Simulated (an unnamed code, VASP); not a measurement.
**Cross-check of LiS2 between VASP and the unnamed code**

Wanted: the spread between two codes on one cell, functional and k mesh. The cell is taken from a series of runs on this material, whose earlier steps may have relaxed, scaled, displaced or heated it; both programs get it as it stands.

Program: the unnamed code. Level of theory: plane waves, with VASP 6.6.1 beside it; PBE. Results are calculated unless marked as measured.

The structure was built from a prototype and need not be the compound's stable phase.

## Step 1: Set-up

The structure is cubic, space group Fm-3m (No. 225). The conventional cell has a = 5.955 Å, b = 5.955 Å, c = 5.955 Å, α = 90.00°, β = 90.00°, γ = 90.00°. S has 4 Li at 2.58 Å nearest. Li has 8 S at 2.58 Å nearest. As first built, before any earlier steps moved the atoms or strained the cell (in the runner's words): all O replaced by S in the Fm-3m structure of LiO2. Farther neighbours and most contacts between anions are not listed.

## Step 2: unnamed code: relaxation of cell and atoms, PBE

The unnamed code runs on its default PAW (the set named soft_2) files.

The relaxed volume is the usual yardstick between codes: in a stiff, nearly cubic crystal its relative difference is about their pressure difference at one cell divided by the bulk modulus.

Contents of input.yaml:

```yaml
crystal:
  lattice:
    - [0.0, 2.977515, 2.977515]
    - [2.977515, 0.0, 2.977515]
    - [2.977515, 2.977515, 0.0]
  atoms:
    - { symbol: S, position: [0.75, 0.75, 0.75] }
    - { symbol: S, position: [0.25, 0.25, 0.25] }
    - { symbol: Li, position: [0.0, 0.0, 0.0] }
kpoints:
  mp_grid: { grid: [7, 7, 7] }
scf:
  occupations: { method: fermi_dirac, width: 0.05 }
hamiltonian:
  xc: pbe
  pseudopotentials: { kind: paw }
output:
  forces: true
  stress: true
relax:
  f_tol: 0.02
  max_steps: 50
  cell: {}
```

Started as:

```sh
dft run input.yaml --threads 2 --pin off --max-ram 5120MiB --backend cpu --events-out ev --progress --plain --runs-dir out
```

Numbers of over 12 decimals in the logs are rounded to 6 here.

Log:

```text
Engine: dft, aarch64-unknown-linux-gnu
Pseudopotentials: kind: paw
Pseudopotential: S, paw, valence charge 6, recommended cutoff 420 eV (normal), S.paw
Pseudopotential: Li, paw, valence charge 3, recommended cutoff 420 eV (normal), Li.paw
Functional definition: PBE
  parameter kappa = 0.804
  parameter beta = 0.066725
  exchange = pbe_x(kappa = kappa, mu = beta*pi^2/3)
  correlation = pbe_c(beta = beta)
Crystal: 3 atoms, lattice volume = 52.795 Å³
Basis set: ecut = 420 eV, 1037 PW (Γ), exchange–correlation on 60×60×60 points (8 copies of the dense FFT grid, shifted against one another)
Bands: 12, of which v1, the nominal top of the filled ones, is band 8 counted from 1 (7 counted from 0)
Symmetry: 48 space group operations
Space group: Fm-3m (ITA 225), of the structure as read, at distance tolerance 3.8e-5 Å
k-points: 20 of 343
Non-local potential: S, projectors of the file, l = 0: 2, l = 1: 2, l = 2: 2
Non-local potential: Li, projectors of the file, l = 0: 3, l = 1: 2, l = 2: 1
PAW form: soft (Blöchl's): semilocal exchange-correlation on the pseudo side does not see the compensation charge
PAW one-centre angular grid: S, 110 points (default); XC on 64 Gauss nodes
PAW one-centre angular grid: Li, 110 points (default); XC on 64 Gauss nodes
Initial density: superposition of atomic densities (neutral atoms: chi_scale 0, normalization atom), corrected by the library's trained network
Initial wavefunctions: pseudopotential atomic-orbital guess
Functional: x = pbe(κ = 0.804, μ = 0.219515), c = pbe(β = 0.066725)
SCF iter   1: F=—  HF=-2009.018841 eV  |F-HF|=—  |Δ(HF+E_count)|=         —  Δρ=9.31e-4  dr2=2.87e-4  ethr=1.77e-3  ⟨swp⟩=6.7  Hψ=1508  notcnv=0
preconditioner: auto → Kerker (q_TF=auto, 2.212 Å⁻¹)  [metal: Δε(μ)=0.030 eV  Ē_g=10.712 eV  σ=0.050 eV  W_gap=0.15  n_scr=14 (ndim 8)  ℏωp=18.4 eV  f_vac=0.003  D(μ)=2.02/eV (n_scr^D=14)]
SCF iter   2: F=—  HF=-2009.019016 eV  |F-HF|=—  |Δ(HF+E_count)|=   1.76e-4  Δρ=5.56e-4  dr2=1.46e-4  ethr=1.92e-6  ⟨swp⟩=2.6  Hψ=538  notcnv=0
SCF iter   3: F=—  HF=-2009.019129 eV  |F-HF|=—  |Δ(HF+E_count)|=   1.13e-4  Δρ=1.11e-4  dr2=1.51e-5  ethr=9.73e-7  ⟨swp⟩=2.2  Hψ=342  notcnv=0
SCF iter   4: F=—  HF=-2009.019075 eV  |F-HF|=—  |Δ(HF+E_count)|=   5.41e-5  Δρ=4.26e-5  dr2=1.19e-6  ethr=1.01e-7  ⟨swp⟩=2.7  Hψ=390  notcnv=0
iter 5 did not close the SCF: its close was put off for the readings that it lacked (scf_convergence_deferred on its scf_iter line)
SCF iter   5: F=-2009.019077 eV  HF=-2009.019077 eV  |F-HF|=1.57e-7  |Δ(HF+E_count)|=   2.33e-6  Δρ=9.00e-6  dr2=6.07e-8  ethr=7.96e-9  ⟨swp⟩=2.1  Hψ=364  notcnv=0
SCF iter   6: F=-2009.019078 eV  HF=-2009.019078 eV  |F-HF|=7.54e-9  |Δ(HF+E_count)|=   1.81e-7  Δρ=3.48e-6  dr2=9.50e-9  ethr=4.05e-10  ⟨swp⟩=2.4  Hψ=847  notcnv=0
SCF 1 converged in 6 iterations: F = -2009.019078 eV  dr2 = 9.50e-9
  greatest PAW one-centre occupation: 1.000 electrons in one spin orbital (limit 2), on the Li atom at site 2 (counted from 0), in its partial waves of l = 0
relax step   1: F+E_penalty+E_count = -2009.01907753 eV  Δ(F+E_penalty+E_count) = +0.000e0 eV  max|allowed force component| = 3.855e-19 eV/Å  Δτ_max = 0.0000 Å  P = -3.443 GPa  Ω = 52.795 Å³  (6 SCF iters, dr2 threshold 1.00e-7 eV, accepted)
[...]
relax step   2: F+E_penalty+E_count = -2009.06213366 eV  Δ(F+E_penalty+E_count) = -4.306e-2 eV  max|allowed force component| = 5.590e-18 eV/Å  Δτ_max = 0.0000 Å  P = -0.046 GPa  Ω = 49.090 Å³  energy of the carried Pulay correction = +7.368e-5 eV  (6 SCF iters, dr2 threshold 3.00e-7 eV, accepted)
[...]
relax step   3: F+E_penalty+E_count = -2009.06205091 eV  Δ(F+E_penalty+E_count) = +8.275e-5 eV  max|allowed force component| = 5.397e-18 eV/Å  Δτ_max = 0.0000 Å  P = -0.044 GPa  Ω = 49.090 Å³  stress off target by 4.44e-2 GPa  SCF on the basis re-selected at this cell (its energy is not comparable with the rows above)  (8 SCF iters)
basis re-selected at this cell: Δ(F+E_penalty+E_count) = +8.275e-5 eV, ΔP = +0.001 GPa vs the last step (what re-selecting the basis moved, of the pressure what is left beyond the Pulay correction that the steps carried, after the strain that the cell walked since its last selection, with what the two solves' SCF thresholds leave and, on support functions, any second-order correction that the steps lacked; it is no m [...]
SCF converged after 8 iterations
Free energy (F): -2009.062051 eV
Harris-Foulkes:  -2009.062051 eV  (|F-HF|=9.09e-13)
Internal energy: -2009.045834 eV  (E = F + TS)
E sigma→0 (E₀):  -2009.053943 eV
Entropy (-TS):   -0.016217 eV (-5.406 meV/atom)
Fermi energy:    5.507877 eV
--- Per-component energies (eV) ---
  E_band       = -81.935910
  E_kinetic    = 230.776878
  E_local      = -294.770081  (includes V_loc(G=0)·N_el)
  E_nonlocal   = 25.371144
  E_hartree    = 82.686115
  E_xc         = -203.017478
  E_vxc        = -186.165948  (∫ρ·V_xc dr)
  E_paw        = -1221.353136  (= ΣΔE_a)
  E_vpaw       = -22.520159  (= ΣTr[D̂ρ^β])
  E_aug_tail   = 0.000025  (compensation charges beyond the density's cutoff)
  E_ewald      = -628.739302
  E_smearing   = -0.016217  (= −TS)
  E_closure    = 0.000000  (closes the sum)
  Σ components = -2009.062051   (vs F -2009.062051, Δ=0.00e0)
--- Forces (eV/Å), atoms counted from 1 ---
  atom   1  S     -0.00000000    -0.00000000     0.00000000
  atom   2  S      0.00000000     0.00000000    -0.00000000
  atom   3  Li    -0.00000000    -0.00000000     0.00000000
  max |Σ_I F_I| component: 1.16e-18 eV/Å
--- Stress (GPa, compression-positive) ---
       -0.044422      -0.000000       0.000000
       -0.000000      -0.044422      -0.000000
        0.000000       0.000000      -0.044422
  P = ⅓ Tr σ = -0.0444 GPa (-0.444 kbar)
--- Relaxed structure (2 steps of the walk, 2 accepted, 1 SCFs on fresh bases) ---
  F+E_penalty+E_count = -2009.06205091 eV   max|allowed force component| = 5.397e-18 eV/Å   (the final SCF, on the basis selected at the relaxed cell)
  cell:  # Å, volume = 49.0898 Å³
    - [0, 2.906167, 2.906167]
    - [2.906167, 0, 2.906167]
    - [2.906167, 2.906167, 0]
  atoms:
    - { symbol: S, position: [0.75, 0.75, 0.75] }
    - { symbol: S, position: [0.25, 0.25, 0.25] }
    - { symbol: Li, position: [0, 0, 0] }
```

Wall time 2 s (2 threads of Arm Neoverse V1, shared host).

In the SCF lines HF is the Harris–Foulkes energy and dr2 the Hartree energy of the density residual, in eV; the loop may stop once dr2 is under the threshold and the program's other checks hold. Hψ counts applications of the Hamiltonian.

## Step 3: VASP: relaxation of cell and atoms, PBE

The same cell, functional, mesh and smearing now go to VASP, with its own data sets.

Lines of VASP's logs that name or quote its potential files are left out.

Contents of INCAR:

```
PREC     = Accurate       # precision mode
ENCUT    = 600            # plane-wave cutoff, eV
EDIFF    = 1E-6           # SCF threshold, eV
ISMEAR   = -1             # smearing method
SIGMA    = 0.05           # smearing width, eV
LREAL    = False          # projectors in reciprocal space
LASPH    = True           # aspherical terms in the spheres
NELM     = 80             # most SCF steps
ALGO     = Normal         # electronic algorithm
ISIF     = 3              # what is computed and relaxed
LWAVE    = False          # write WAVECAR
LCHARG   = False          # write CHGCAR
GGA      = PE             # functional
IBRION   = 2              # ionic algorithm
NSW      = 70             # ionic steps
EDIFFG   = -0.02          # ionic threshold
```

Contents of POSCAR:

```
LiS2
1.0
    0.0000000000      2.9775150000      2.9775150000
    2.9775150000      0.0000000000      2.9775150000
    2.9775150000      2.9775150000      0.0000000000
S Li
2 1
Direct
    0.7500000000      0.7500000000      0.7500000000
    0.2500000000      0.2500000000      0.2500000000
    0.0000000000      0.0000000000      0.0000000000
```

Contents of KPOINTS:

```
Automatic mesh
0
Gamma
  7 7 7
```

Potentials, in the order of the species: S and Li_sv (PBE family, release 64).

Started as:

```sh
mpirun -np 1 vasp_std > vasp.out
```

Log:

```text
[banner, memory and clock lines left out]
POSCAR found type information on POSCAR S Li
 POSCAR found :  2 types and       3 ions
 LDA part: xc-table for (Slater+PW92), standard interpolation
 POSCAR, INCAR and KPOINTS ok, starting setup
 FFT: planning ... GRIDC
 FFT: planning ... GRID_SOFT
 FFT: planning ... GRID
 WAVECAR not read
 entering main loop
N       E                     dE             d eps       ncg     rms          rms(c)
DAV:   1     0.727533272070E+02    0.72753E+02   -0.62575E+03   440   0.133E+03
DAV:   2    -0.567463022252E+01   -0.78428E+02   -0.74044E+02   641   0.210E+02
DAV:   3    -0.101105665386E+02   -0.44359E+01   -0.43035E+01   527   0.526E+01
DAV:   4    -0.103424815012E+02   -0.23191E+00   -0.23105E+00   747   0.116E+01
DAV:   5    -0.103445747046E+02   -0.20932E-02   -0.20928E-02   539   0.126E+00    0.706E+00
DAV:   6    -0.103363104380E+02    0.82643E-02   -0.66187E-03   563   0.653E-01    0.415E+00
DAV:   7    -0.103358037067E+02    0.50673E-03   -0.12032E-02   549   0.839E-01    0.112E-01
DAV:   8    -0.103366535593E+02   -0.84985E-03   -0.17591E-03   533   0.324E-01    0.343E-02
DAV:   9    -0.103367179114E+02   -0.64352E-04   -0.60354E-05   583   0.602E-02    0.249E-02
DAV:  10    -0.103367562915E+02   -0.38380E-04   -0.60118E-05   527   0.551E-02    0.100E-02
DAV:  11    -0.103367570276E+02   -0.73606E-06   -0.10888E-06   419   0.777E-03
   1 F= -.10336757E+02 E0= -.10328704E+02  d E =-.103368E+02
       N       E                     dE             d eps       ncg     rms          rms(c)
DAV:   1    -0.105082296558E+02   -0.17147E+00   -0.32824E+00   440   0.135E+01    0.260E+00
DAV:   2    -0.104090655825E+02    0.99164E-01   -0.20235E-01   568   0.377E+00    0.126E+00
DAV:   3    -0.103793550249E+02    0.29711E-01   -0.10293E-01   473   0.194E+00    0.422E-01
DAV:   4    -0.103792363432E+02    0.11868E-03   -0.25769E-03   573   0.431E-01    0.186E-01
DAV:   5    -0.103791688903E+02    0.67453E-04   -0.41126E-04   644   0.154E-01    0.529E-02
DAV:   6    -0.103791620366E+02    0.68537E-05   -0.41577E-05   607   0.522E-02    0.254E-02
DAV:   7    -0.103791620051E+02    0.31499E-07   -0.12397E-06   453   0.948E-03
   2 F= -.10379162E+02 E0= -.10371084E+02  d E =-.424050E-01
       N       E                     dE             d eps       ncg     rms          rms(c)
DAV:   1    -0.103943416826E+02   -0.15180E-01   -0.31375E-01   452   0.416E+00    0.784E-01
DAV:   2    -0.103850459674E+02    0.92957E-02   -0.20250E-02   598   0.117E+00    0.394E-01
DAV:   3    -0.103821729892E+02    0.28730E-02   -0.98335E-03   488   0.607E-01    0.125E-01
DAV:   4    -0.103821700278E+02    0.29615E-05   -0.23576E-04   611   0.131E-01    0.504E-02
DAV:   5    -0.103821696866E+02    0.34113E-06   -0.22090E-05   615   0.373E-02    0.181E-02
DAV:   6    -0.103821703819E+02   -0.69529E-06   -0.32445E-06   500   0.131E-02
   3 F= -.10382170E+02 E0= -.10374062E+02  d E =-.454134E-01
[... lines that VASP prints between these steps are left out, but for these:]
 reached required accuracy - stopping structural energy minimisation
```

OUTCAR, selected parts (step 3):

```text
 ion  position               nearest neighbor table
   1  0.750  0.750  0.750-   3 2.58   3 2.58   3 2.58   3 2.58
   2  0.250  0.250  0.250-   3 2.58   3 2.58   3 2.58   3 2.58
   3  0.000  0.000  0.000-   1 2.58   1 2.58   2 2.58   2 2.58   2 2.58   2 2.58   1 2.58   1 2.58

----------------------------------------------------------------------------------------

  volume of cell :      52.7949

  direct lattice vectors                    reciprocal lattice vectors
     0.000000000  2.977515000  2.977515000    -0.167925267  0.167925267  0.167925267
     2.977515000  0.000000000  2.977515000     0.167925267 -0.167925267  0.167925267
     2.977515000  2.977515000  0.000000000     0.167925267  0.167925267 -0.167925267

 Following reciprocal coordinates:
            Coordinates               Weight
  0.000000  0.000000  0.000000      1.000000
  0.142857  0.000000  0.000000      8.000000
  0.285714  0.000000  0.000000      8.000000
  0.428571  0.000000  0.000000      8.000000
  0.142857  0.142857  0.000000      6.000000
  0.285714  0.142857  0.000000     24.000000
  0.428571  0.142857  0.000000     24.000000
 -0.428571  0.142857  0.000000     24.000000
 -0.285714  0.142857  0.000000     24.000000
 -0.142857  0.142857  0.000000     12.000000
  0.285714  0.285714  0.000000      6.000000
  0.428571  0.285714  0.000000     24.000000
 -0.428571  0.285714  0.000000     24.000000
 -0.285714  0.285714  0.000000     12.000000
  0.428571  0.428571  0.000000      6.000000
 -0.428571  0.428571  0.000000     12.000000
  0.428571  0.285714  0.142857     24.000000
 -0.428571  0.285714  0.142857     48.000000
 -0.428571  0.428571  0.142857     24.000000
 -0.285714  0.428571  0.142857     24.000000
   k-points           NKPTS =     20   k-points in BZ     NKDIM =     20   number of bands    NBANDS=     11
   number of dos      NEDOS =    301   number of ions     NIONS =      3
   total plane-waves  NPLWV =  46656
[...]
2      -8.6204      2.00000
      3      -7.6415      2.00000
      4       1.8445      2.00000
      5       1.8445      2.00000
      6       1.9747      2.00000
      7       2.5455      2.00000
      8       2.5455      2.00000
      9       2.6967      2.00000
     10      12.5233      0.00000
     11      12.5766      0.00000

 k-point     5 :       0.1429    0.1429    0.0000
  band No.  band energies     occupation
      1     -40.7304      2.00000
      2      -9.8295      2.00000
      3      -5.8807      2.00000
      4       0.9586      2.00000
      5       0.9586      2.00000
      6       2.1855      2.00000
      7       3.0416      2.00000
      8       4.8086      0.00023
      9       4.8086      0.00023
     10       8.9782      0.00000
     11      10.1974      0.00000

 k-point     6 :       0.2857    0.1429    0.0000
  band No.  band energies     occupation
      1     -40.7301      2.00000
      2      -9.4646      2.00000
      3      -6.4220      2.00000
      4       0.7653      2.00000
      5       0.7827      2.00000
      6       1.8603      2.00000
      7       2.9285      2.00000
      8       4.5674      0.02885
      9       4.6033      0.01419
     10       9.3023      0.00000
     11      11.4220      0.00000

 k-point     7 :       0.4286    0.1429    0.0000
  band No.  band energies     occupation
      1     -40.7297      2.00000
      2      -8.8172      2.00000
      3      -7.2893      2.00000
      4       0.8696      2.00000
      5       0.9288      2.00000
      6       0.9667      2.00000
      7       3.5940      2.00000
      8       3.8580      1.99991
      9       3.9230      1.99965
     10      10.4705      0.00000
     11      13.0532      0.00000

------------------------ aborting loop because EDIFF is reached ----------------------------------------

  FORCE on cell =-STRESS in cart. coord.  units (eV):
  Direction    XX          YY          ZZ          XY          YZ          ZX
  --------------------------------------------------------------------------------------
  augment   -18.27130   -18.27130   -18.27130     0.00004     0.00004     0.00004
  -------------------------------------------------------------------------------------
  Total       -0.0221583     -0.0221583     -0.0221583      0.0000000      0.0000000     -0.0000000
  in kB       -0.7243237     -0.7243237     -0.7243237      0.0000000      0.0000000     -0.0000000
  external PRESSURE =      -0.7243237 kB  Pullay stress =       0.0000000 kB

 VOLUME and BASIS-vectors are now :
 -----------------------------------------------------------------------------
  energy-cutoff  :      600.00
  volume of cell :       49.01
      direct lattice vectors                 reciprocal lattice vectors
     0.000000000  2.904655974  2.904655974    -0.172137425  0.172137425  0.172137425
     2.904655974  0.000000000  2.904655974     0.172137425 -0.172137425  0.172137425
     2.904655974  2.904655974 -0.000000000     0.172137425  0.172137425 -0.172137425

 POSITION                                       TOTAL-FORCE (eV/Angst)
 -----------------------------------------------------------------------------------
      4.35698      4.35698      4.35698        -0.000000     -0.000000     -0.000000
      1.45233      1.45233      1.45233         0.000000     -0.000000      0.000000
      0.00000      0.00000      0.00000        -0.000000      0.000000      0.000000
 -----------------------------------------------------------------------------------
    total drift:                                0.000000      0.000000      0.000000

  FREE ENERGIE OF THE ION-ELECTRON SYSTEM (eV)
  ---------------------------------------------------
  free  energy   TOTEN  =       -10.3821703819 eV

  energy  without entropy=      -10.3659543445  energy(sigma->0) =      -10.37406236

 reached required accuracy - stopping structural energy minimisation

[... 13 further parts left out ...]
```

## Step 4: Comparison

Known differences besides the potentials themselves: the cutoff is 420 eV in the unnamed code and 600 eV in VASP; the unnamed code adds a Pulay correction to the stress that steers its cell, VASP none. Total energies have different zeros and are not compared.

The two programs side by side:

| quantity | unnamed code | VASP | difference |
| --- | --- | --- | --- |
| volume (Å³) | 49.09 | 49.01 | +0.16 % |
| edge a after relaxation, in the typed setting (Å) | 4.110 | 4.108 | +0.05 % |

## Step 5: What came out

```yaml
difference_in_volume_relaxation_of_cell_and_atoms_pbe: 0.16 %
```

The difference in volume is 0.16 % (relaxation of cell and atoms, PBE), within the 1.2 % picked in this series as the mark of a large difference, as far as the stopping tolerances let one tell. Such differences can come from data sets, numerical settings and the points named under the comparisons, not from the functional's error against experiment.

[Lines on the potential files, build, host, timing and source positions are cut from VASP's logs without a mark.]

[Logs are printed without paths, hosts, clocks, repeated set-up lines and the standing remarks that a program may print on its own settings, such as how far it seeks lower states.]

[Hosts, paths, dates, database ids (printed as entryN), source tags and the programs' standing remarks are cut or masked in the printed files.]

[VASP runs that did not converge can be left out without a line of their own.]
